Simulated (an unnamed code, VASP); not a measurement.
# Li2Si: VASP beside the unnamed code, part 3 of 3

One calculation is typed for both programs; each brings its own data sets. How far apart do they land? Of the first pair: The structure shown is frame 20 of the unnamed code's trajectory.

VASP 6.6.1 and the unnamed code.

So far. Step 6 (VASP: single point, LDA, pair 2): The run ends at a pressure of -1.84 GPa, with forces up to 0.73 eV/Å.

### Step 8. The unnamed code: dynamics, LDA

One frame of this run of dynamics is then solved in both programs, so the motion causes no difference.

The structure compared here is frame 60 of the unnamed code's trajectory.

This is the run of step 2 again, met here at its other cell.

### Step 9. VASP: single point, LDA, pair 3

The same cell, functional (in two slightly different forms), mesh and smearing now go to VASP, with its own data sets.

INCAR reads:

```
SYSTEM = Li2Si
PREC = Accurate
ENCUT = 650
EDIFF = 1E-06
NELM = 120
ISMEAR = -1
SIGMA = 0.05
LREAL = .FALSE.
ALGO = Normal
GGA = PW92
NBANDS = 64
LORBIT = 11
LWAVE = .FALSE.
LCHARG = .FALSE.
ISIF = 2
LASPH = .TRUE.
GGA_COMPAT = .FALSE.
KPAR = 4
```

POSCAR reads:

```
Li2Si
1.0
    0.0000000000     -5.0136392861     -6.1324290037
   -4.3419389872     -2.5068196431      6.1324290037
   -4.3419389872      2.5068196431     -6.1324290037
Si Li
8 16
Direct
    0.5607016544      0.9421756543      0.5514330812
    0.5565529397      0.4384676713      0.0655783336
    0.0637524426      0.4335934408      0.5478572458
    0.0867907603      0.9579769138      0.0564703212
    0.4284307781      0.0611717768      0.4346136330
    0.4427735934      0.5702092001      0.9354245777
    0.9379010081      0.5664700504      0.4475665385
    0.9350310222      0.0689301329      0.9532447555
    0.2756654783      0.2100360988      0.3106425673
    0.3117834022      0.7181091718      0.8119314436
    0.7732300192      0.6646436621      0.2802300481
    0.8243303975      0.2382507712      0.8241238991
    0.7153059286      0.8367662056      0.7139248612
    0.6726265320      0.2442405578      0.1571285092
    0.2004118889      0.3229509897      0.7472188155
    0.1672965277      0.8165507145      0.2379201137
    0.8657388505      0.6395764567      0.8363733479
    0.8443333504      0.1618678053      0.3335246924
    0.3636637662      0.1826932496      0.8534295548
    0.3498475573      0.6604047972      0.3277200965
    0.1466319554      0.3719324030      0.1561576984
    0.1612840098      0.8628047416      0.6514125284
    0.6216059259      0.8525694953      0.1351353096
    0.6438154424      0.3581624207      0.6487243672
```

KPOINTS reads:

```
Automatic mesh
0
Gamma
2 2 2
0 0 0
```

PAW data sets: Si and Li_sv (LDA family, release 64).

On the command line:

```console
$ mpirun -np 4 vasp_std
```

Log:

```text
[... set-up lines as in an earlier step ...]
 entering main loop
       N       E                     dE             d eps       ncg     rms          rms(c)
DAV:   1     0.527049514859E+03    0.52705E+03   -0.34890E+04  1024   0.141E+03
DAV:   2     0.114407262136E+02   -0.51561E+03   -0.46752E+03  1072   0.361E+02
DAV:   3    -0.663727326285E+02   -0.77813E+02   -0.76482E+02  1520   0.955E+01
DAV:   4    -0.851570366963E+02   -0.18784E+02   -0.18511E+02  1896   0.481E+01
[...]
DAV:  12    -0.854401008612E+02   -0.21096E-04   -0.13450E-04  1648   0.347E-02    0.202E-02
DAV:  13    -0.854401022881E+02   -0.14268E-05   -0.86053E-06  1432   0.147E-02    0.509E-03
DAV:  14    -0.854401026203E+02   -0.33225E-06   -0.17375E-06  1000   0.630E-03
   1 F= -.85440103E+02 E0= -.85413430E+02  d E =-.533447E-01
```

OUTCAR, selected parts (step 9):

```text
  Total       -4.0326808     -3.4025111     -4.1702204      0.6519667     -0.1837990      0.8164793
  in kB      -16.1329523    -13.6119252    -16.6831867      2.6082270     -0.7352976      3.2663684
  external PRESSURE =     -15.4760214 kB  Pullay stress =       0.0000000 kB

 POSITION                                       TOTAL-FORCE (eV/Angst)
 -----------------------------------------------------------------------------------
     -6.48516     -3.79068     -1.04226        -0.077006      0.033188     -0.006267
     -2.18854     -3.72512     -1.12630        -0.041909     -0.186553      0.456986
     -4.26140     -0.03319     -1.09167        -0.257620     -0.056685     -0.586618
     -4.40467     -2.69505      4.99619         0.115845      0.382053      0.193831
     -2.15267     -1.21185     -4.91743        -0.238392     -0.148763     -0.068230
     -6.53737     -1.30438     -4.95494         0.124244      0.117113     -0.343928
     -4.40288     -5.00037     -5.02244        -0.124697      0.003205      0.716887
     -4.43822     -2.47109    -11.15701         0.279109     -0.357340     -0.013116
     -2.26076     -1.12989     -2.30746        -0.051851     -0.164460     -0.084720
     -6.64334     -1.32797     -2.48735        -0.021589     -0.022080      0.388100
     -4.10258     -4.84035     -2.38439        -0.294015     -0.049193     -0.035234
     -4.61277     -2.66422     -8.64797         0.294042     -0.153549      0.627440
     -6.73301     -3.89423     -3.63325         0.256963     -0.011019     -0.202148
     -1.74272     -3.59068     -3.59063        -0.419881      0.322196     -0.245393
[...]
-----------------------------------------------------------------------------------
    total drift:                               -0.000079      0.001057      0.000141

  FREE ENERGIE OF THE ION-ELECTRON SYSTEM (eV)
  ---------------------------------------------------
  free  energy   TOTEN  =       -85.4401026203 eV

  energy  without entropy=      -85.3867579239  energy(sigma->0) =      -85.41343027

[... 2 parts as in an earlier step ...]

[... 1 further part left out ...]
[key lines of the parts left out:]
E-fermi :   3.1619
```

The run ends at a pressure of -1.55 GPa, with forces up to 0.73 eV/Å.

### Step 10. Comparison

Forces on 10 of the 24 atoms, those with the largest forces and the largest differences (eV/Å; atoms numbered as in POSCAR):

```
atom         unnamed x, y, z            VASP x, y, z
 Si2   -0.042, -0.186, 0.453   -0.042, -0.187, 0.457
 Si3  -0.257, -0.056, -0.586  -0.258, -0.057, -0.587
 Si6    0.124, 0.117, -0.340    0.124, 0.117, -0.344
 Si7    -0.124, 0.003, 0.716    -0.125, 0.003, 0.717
 Si8   0.277, -0.356, -0.010   0.279, -0.357, -0.013
Li12    0.293, -0.153, 0.625    0.294, -0.154, 0.627
Li14   -0.418, 0.321, -0.244   -0.420, 0.322, -0.245
Li15    0.390, -0.094, 0.354    0.392, -0.093, 0.356
Li19    0.409, 0.290, -0.285    0.412, 0.291, -0.286
Li23  -0.161, -0.411, -0.226  -0.163, -0.414, -0.228
```

The forces differ by 1.4 meV/Å r.m.s., which is 0.5 % of the r.m.s. force of 0.257 eV/Å (both taken over all components).

### Step 11. Outcome

| Quantity | Value |
| --- | --- |
| r.m.s. force difference (single point, LDA, pair 1) | 0.82 meV/Å |
| r.m.s. force difference (single point, LDA, pair 2) | 0.48 % of the r.m.s. force |
| r.m.s. force difference (single point, LDA, pair 3) | 0.55 % of the r.m.s. force |

In words: The r.m.s. force difference is 0.55 % of the r.m.s. force (single point, LDA, pair 3), within the 3 % picked in this series as the mark of a large difference. How closely two codes agree says nothing of how well the functional describes the real material.

[Lines on the potential files, build, host, timing and source positions are cut from VASP's logs without a mark.]

[Logs are printed without paths, hosts, clocks, repeated set-up lines and the standing remarks that a program may print on its own settings, such as how far it seeks lower states.]

[Hosts, paths, dates, database ids (printed as entryN), source tags and the programs' standing remarks are cut or masked in the printed files.]

[VASP runs that did not converge can be left out without a line of their own.]
